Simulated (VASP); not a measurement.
# CrCoGe (P6_3/mmc) in VASP: single point with PBEsol

Aim: the single point of CrCoGe with PBEsol.

All numbers are computed with VASP 6.6.1; they aren't measurements. Logs are shortened: lines on timing, memory, paths and dates and some standing lists are left out, and cuts for length are marked.

## (1) The cell of the first run

The structure is hexagonal, space group P6_3/mmc (No. 194). Conventional cell: a = 4.045 Å, b = 4.045 Å, c = 5.002 Å, α = 90.00°, β = 90.00°, γ = 120.00°. Within 3.3 Å of Cr (site symmetry -3m) lie 2 Cr at 2.50 Å and 6 Co at 2.65 Å and 6 Ge at 2.65 Å. Within 3.1 Å of Co (site symmetry -6m2) lie 5 Ge at 2.34 to 2.50 Å and 6 Cr at 2.65 Å. Ge (site symmetry -6m2) has 5 Co at 2.34 to 2.50 Å and 6 Cr at 2.65 Å within 3.1 Å.

## (2) Single point, PBEsol, collinear spin, ferromagnetic start

INCAR

```
PREC = Accurate
ENCUT = 520
EDIFF = 1E-6
ISMEAR = 0
SIGMA = 0.1
LREAL = F
LASPH = T
NELM = 150
ALGO = Normal
ISIF = 2
LWAVE = F
LCHARG = F
ISPIN = 2
MAGMOM = 1.9 1.9 0.6 0.6 0 0
LORBIT = 11
LMAXMIX = 4
GGA = PS
NBANDS = 48
```

KPOINTS

```
Automatic mesh
0
Gamma
  12 12 8
```

POSCAR

```
CrCoGe
1.0
    4.0453955160      0.0000000000      0.0000000000
   -2.0226977580      3.5034152852      0.0000000000
    0.0000000000      0.0000000000      5.0017038595
Cr Co Ge
2 2 2
Direct
    0.0000000000      0.0000000000      0.0000000000
    0.0000000000      0.0000000000      0.5000000000
    0.3333333333      0.6666666667      0.2500000000
    0.6666666667      0.3333333333      0.7500000000
    0.3333333333      0.6666666667      0.7500000000
    0.6666666667      0.3333333333      0.2500000000
```

Potentials or basis: VASP PAW PBE potentials, release 64 (Cr_pv, Co, Ge_d).

The run is started by

```
$ cat potpaw_PBE.64/Cr_pv/POTCAR potpaw_PBE.64/Co/POTCAR potpaw_PBE.64/Ge_d/POTCAR > POTCAR
$ mpirun -np 1 vasp_std > vasp.out
```

OUTCAR:

```text
PREC = Accurate
   ENCUT = 520
   EDIFF = 1E-6
   ISMEAR = 0
   LREAL = F
   LASPH = T
   NELM = 150
   ISIF = 2
   ISPIN = 2
   LORBIT = 11
   GGA = PS

 ion  position               nearest neighbor table
   1  0.000  0.000  0.000-   2 2.50   2 2.50   4 2.65   5 2.65   6 2.65   3 2.65   3 2.65   5 2.65
                             4 2.65   6 2.65   4 2.65   6 2.65   3 2.65   5 2.65
   2  0.000  0.000  0.500-   1 2.50   1 2.50   4 2.65   5 2.65   6 2.65   3 2.65   3 2.65   5 2.65
                             4 2.65   6 2.65   4 2.65   6 2.65   3 2.65   5 2.65
   3  0.333  0.667  0.250-   6 2.34   6 2.34   6 2.34   5 2.50   5 2.50   1 2.65   2 2.65   2 2.65
                             1 2.65   2 2.65   1 2.65
   4  0.667  0.333  0.750-   5 2.34   5 2.34   5 2.34   6 2.50   6 2.50   1 2.65   2 2.65   1 2.65
                             2 2.65   1 2.65   2 2.65
   5  0.333  0.667  0.750-   4 2.34   4 2.34   4 2.34   3 2.50   3 2.50   1 2.65   2 2.65   2 2.65
                             1 2.65   2 2.65   1 2.65
   6  0.667  0.333  0.250-   3 2.34   3 2.34   3 2.34   4 2.50   4 2.50   1 2.65   2 2.65   1 2.65
                             2 2.65   1 2.65   2 2.65

  LATTYP: Found a hexagonal cell.
 ALAT       =     4.0453955160
 C/A-ratio  =     1.2363942758

  Lattice vectors:

 A1 = (   4.0453955160,   0.0000000000,   0.0000000000)
 A2 = (  -2.0226977580,   3.5034152852,   0.0000000000)
 A3 = (   0.0000000000,   0.0000000000,   5.0017038595)

Analysis of symmetry for initial positions (statically):
=====================================================================
 Subroutine PRICEL returns:
 Original cell was already a primitive cell.

 Routine SETGRP: Setting up the symmetry group for a
 hexagonal supercell.

 Subroutine GETGRP returns: Found 24 space group operations
 (whereof 12 operations were pure point group operations)
 out of a pool of 24 trial point group operations.

The static configuration has the point symmetry D_3d.
 The point group associated with its full space group is D_6h.

Analysis of symmetry for dynamics (positions and initial velocities):
=====================================================================
 Subroutine PRICEL returns:
 Original cell was already a primitive cell.

 Routine SETGRP: Setting up the symmetry group for a
 hexagonal supercell.

 Subroutine GETGRP returns: Found 24 space group operations
 (whereof 12 operations were pure point group operations)
 out of a pool of 24 trial point group operations.

The dynamic configuration has the point symmetry D_3d.
 The point group associated with its full space group is D_6h.

Analysis of structural, dynamic, and magnetic symmetry:
=====================================================================
 Subroutine PRICEL returns:
 Original cell was already a primitive cell.

 Routine SETGRP: Setting up the symmetry group for a
 hexagonal supercell.

 Subroutine GETGRP returns: Found 24 space group operations
 (whereof 12 operations were pure point group operations)
 out of a pool of 24 trial point group operations.

The overall configuration has the point symmetry D_3d.
 The point group associated with its full space group is D_6h.

 Subroutine INISYM returns: Found 24 space group operations
 (whereof 12 operations are pure point group operations),
 and found     1 'primitive' translations

----------------------------------------------------------------------------------------

                                     Primitive cell

  volume of cell :      70.8877

  direct lattice vectors                    reciprocal lattice vectors
     4.045395516  0.000000000  0.000000000     0.247194618  0.142717879  0.000000000
    -2.022697758  3.503415285  0.000000000     0.000000000  0.285435759  0.000000000
     0.000000000  0.000000000  5.001703860     0.000000000  0.000000000  0.199931869

  length of vectors
     4.045395516  4.045395516  5.001703860     0.285435759  0.285435759  0.199931869

  position of ions in fractional coordinates (direct lattice)
     0.000000000  0.000000000  0.000000000
     0.000000000  0.000000000  0.500000000
     0.333333333  0.666666667  0.250000000
     0.666666667  0.333333333  0.750000000
     0.333333333  0.666666667  0.750000000
     0.666666667  0.333333333  0.250000000

[... 62 lines left out ...]
   k-points           NKPTS =     95   k-points in BZ     NKDIM =     95   number of bands    NBANDS=     48
   number of dos      NEDOS =    301   number of ions     NIONS =      6
   total plane-waves  NPLWV =  36000
   dimension x,y,z NGX =    30 NGY =   30 NGZ =   40
   dimension x,y,z NGXF=    60 NGYF=   60 NGZF=   80
   ions per type =               2   2   2
   NGX,Y,Z   is equivalent  to a cutoff of  12.33, 12.33, 13.30 a.u.
   NGXF,Y,Z  is equivalent  to a cutoff of  24.66, 24.66, 26.59 a.u.
 SYSTEM =  unknown system
   PREC   = accura    normal or accurate (medium, high low for compatibility)
   ISTART =      0    job   : 0-new  1-cont  2-samecut
   ICHARG =      2    charge: 1-file 2-atom 10-const
   ISPIN  =      2    spin polarized calculation?
   LNONCOLLINEAR =      F non collinear calculations
   LSORBIT =      F    spin-orbit coupling
   LASPH  =      T    aspherical Exc in radial PAW
   ENCUT  =  520.0 eV  38.22 Ry    6.18 a.u.   7.52  7.52  9.30*2*pi/ulx,y,z
   NELM   =    150;   NELMIN=  2; NELMDL= -5     # of ELM steps
   EDIFF  = 0.1E-05   stopping-criterion for ELM
   LREAL  =      F    real-space projection
   EDIFFG = 0.1E-04   stopping-criterion for IOM
   NSW    =      0    number of steps for IOM
   IBRION =     -1    ionic relax: 0-MD 1-quasi-New 2-CG
   NFREE  =      0    steps in history (QN), initial steepest desc. (CG)
   ISIF   =      2    stress and relaxation
   ISYM   =      2    0-nonsym 1-usesym 2-fastsym
   POTIM  = 0.5000    time-step for ionic-motion
   TEBEG  =    0.0;   TEEND  =   0.0 temperature during run
   PSTRESS=    0.0 pullay stress
   NELECT =      70.0000    total number of electrons
   NUPDOWN=      -1.0000    fix difference up-down
   EMIN   =  10.00;   EMAX   =-10.00  energy-range for DOS
   EFERMI =   0.00;   METHOD = LEGACY
   ISMEAR =     0;   SIGMA  =   0.10  broadening in eV -4-tet -1-fermi 0-gaus
   EFERMI_NEDOS =   21; number of points for ismear=-14 and -15
   IALGO  =     38    algorithm
   IMIX   =      4    mixing-type and parameters
     AMIX     =   0.40;   BMIX     =  1.00
     AMIX_MAG =   1.60;   BMIX_MAG =  1.00
  volume/ion in A,a.u.               =      11.81        79.73
  Fermi-wavevector in a.u.,A,eV,Ry     =   1.630237  3.080701 36.159816  2.657672
  Thomas-Fermi vector in A             =   2.722571
   LORBIT       =     11    0 simple, 1 ext, 2 COOP (PROOUT), +10 PAW based schemes
   GGA     = PS    functional components
   LHFCALC =     F    Hartree Fock is set to
   AEXX    =    0.0000 exact exchange contribution
   IVDW    =     0    specifies the selected vdW correction
   LEPSILON=     F    determine dielectric tensor
   LRPA    =     F    only Hartree local field effects (RPA)
 spin polarized calculation
 Gauss-broadening in eV      SIGMA  =   0.10
  energy-cutoff  :      520.00
  volume of cell :       70.89
 maximum number of plane-waves:      1928
   NGX = 15   NGY = 15   NGZ = 19

 number of electron      70.0000006 magnetization       4.3661465

 Free energy of the ion-electron system (eV)
  ---------------------------------------------------
  ext. energy  EPLUGINS =         0.00000000
  ---------------------------------------------------
  free energy    TOTEN  =       -46.60047826 eV

  energy without entropy =      -46.57507170  energy(sigma->0) =      -46.58777498

 E-fermi :  10.6177     XC(G=0): -13.5702

 val. band max:       10.6175828043   @ k =   0.1667   0.1667   0.0000
 cond. band min:      10.6190058352   @ k =   0.2500   0.2500   0.1250
 fundamental gap:      0.0014230310
 Fermi energy:        10.6177054364

 spin component 1

 k-point     1 :       0.0000    0.0000    0.0000
  band No.  band energies     occupation
      1     -32.9787      1.00000
      2     -32.8976      1.00000
      3     -32.8976      1.00000
      4     -32.8326      1.00000
      5     -32.8326      1.00000
      6     -32.4220      1.00000
[... 1189 lines left out ...]
     46      16.6059      0.00000
     47      17.2385      0.00000

 [... further k-points ...]

 spin component 2

 k-point     1 :       0.0000    0.0000    0.0000
  band No.  band energies     occupation
      1     -31.6851      1.00000
      2     -31.1086      1.00000
      3     -31.1086      1.00000
      4     -31.1064      1.00000
      5     -31.0383      1.00000
      6     -31.0383      1.00000
[... 1189 lines left out ...]
     46      17.0519      0.00000
     47      19.3346      0.00000

 [... further k-points ...]

 [bands above 47 left out]

------------------------ aborting loop because EDIFF is reached ----------------------------------------

  FORCE on cell =-STRESS in cart. coord.  units (eV):
  Direction    XX          YY          ZZ          XY          YZ          ZX
  --------------------------------------------------------------------------------------
  -------------------------------------------------------------------------------------
  Total        0.0569576      0.0569576      0.0032257     -0.0000000      0.0000000      0.0000000
  in kB        1.2873361      1.2873361      0.0729055     -0.0000000      0.0000000      0.0000000
  external PRESSURE =       0.8825259 kB  Pullay stress =       0.0000000 kB

 VOLUME and BASIS-vectors are now :
 -----------------------------------------------------------------------------
  energy-cutoff  :      520.00
  volume of cell :       70.89
      direct lattice vectors                 reciprocal lattice vectors
     4.045395516  0.000000000  0.000000000     0.247194618  0.142717879  0.000000000
    -2.022697758  3.503415285  0.000000000     0.000000000  0.285435759  0.000000000
     0.000000000  0.000000000  5.001703860     0.000000000  0.000000000  0.199931869

 POSITION                                       TOTAL-FORCE (eV/Angst)
 -----------------------------------------------------------------------------------
      0.00000      0.00000      0.00000         0.000000      0.000000     -0.000000
      0.00000      0.00000      2.50085         0.000000      0.000000     -0.000000
     -0.00000      2.33561      1.25043         0.000000     -0.000000     -0.000000
      2.02270      1.16781      3.75128        -0.000000      0.000000      0.000000
     -0.00000      2.33561      3.75128         0.000000      0.000000      0.000000
      2.02270      1.16781      1.25043         0.000000      0.000000      0.000000
 -----------------------------------------------------------------------------------
    total drift:                                0.000000      0.000000     -0.000000

  FREE ENERGIE OF THE ION-ELECTRON SYSTEM (eV)
  ---------------------------------------------------
  free  energy   TOTEN  =       -46.6004782623 eV

  energy  without entropy=      -46.5750716992  energy(sigma->0) =      -46.58777498

 total charge

# of ion       s       p       d       tot
------------------------------------------
    1        0.313   6.320   4.251  10.884
    2        0.313   6.320   4.251  10.884
    3        0.462   0.551   7.508   8.522
    4        0.462   0.551   7.508   8.522
    5        1.086   1.375  10.128  12.589
    6        1.086   1.375  10.128  12.589
--------------------------------------------------
tot          3.723  16.492  43.775  63.990

 magnetization (x)

# of ion       s       p       d       tot
------------------------------------------
    1        0.011   0.024   1.598   1.633
    2        0.011   0.024   1.598   1.633
    3       -0.004   0.003   0.522   0.521
    4       -0.004   0.003   0.522   0.521
    5       -0.009  -0.056   0.020  -0.045
    6       -0.009  -0.056   0.020  -0.045
--------------------------------------------------
tot         -0.004  -0.059   4.280   4.217
```

Wall time 20 min (1 thread of Oxide Virtual Turin-like, shared host); peak memory 0.51 GiB.

Results:

```yaml
Free_energy: -46.6005 eV
Pressure: 0.1 GPa
Net_moment: 4.37 μB per cell
Site_moments: Cr +1.63; Co +0.52; Ge -0.04 μB
Valence_electrons_inside_the_program's_atomic_spheres: Cr 10.88; Co 8.52; Ge 12.59
```

Stress tensor (GPa, compression positive):
```
0.13 0.00 0.00
0.00 0.13 0.00
0.00 0.00 0.01
```

Levels at points of the mesh, in eV from the Fermi level:
Spin up:
```tsv
k point	band 35	band 36	band 37	band 38	band 39	band 40
(0.00, 0.00, 0.00)	0.00	0.00	0.95	0.95	2.39	2.40
(0.50, 0.00, 0.00)	-0.47	-0.39	-0.29	-0.20	0.32	0.92
(0.00, 0.00, 0.50)	-0.14	-0.14	-0.14	-0.14	1.73	1.73
(0.50, 0.00, 0.50)	-0.58	-0.58	-0.27	-0.27	0.28	0.28
```
Spin down:
```tsv
k point	band 31	band 32	band 33	band 34	band 35	band 36
(0.00, 0.00, 0.00)	-0.31	0.04	0.65	0.65	1.64	1.64
(0.50, 0.00, 0.00)	-1.06	-0.54	-0.43	-0.40	-0.14	0.87
(0.00, 0.00, 0.50)	0.25	0.25	0.25	0.25	1.01	1.01
(0.50, 0.00, 0.50)	-1.04	-1.04	0.31	0.31	0.95	0.95
```

Caveat: the PAW data sets were made with another functional, which shifts forces and pressure a little.
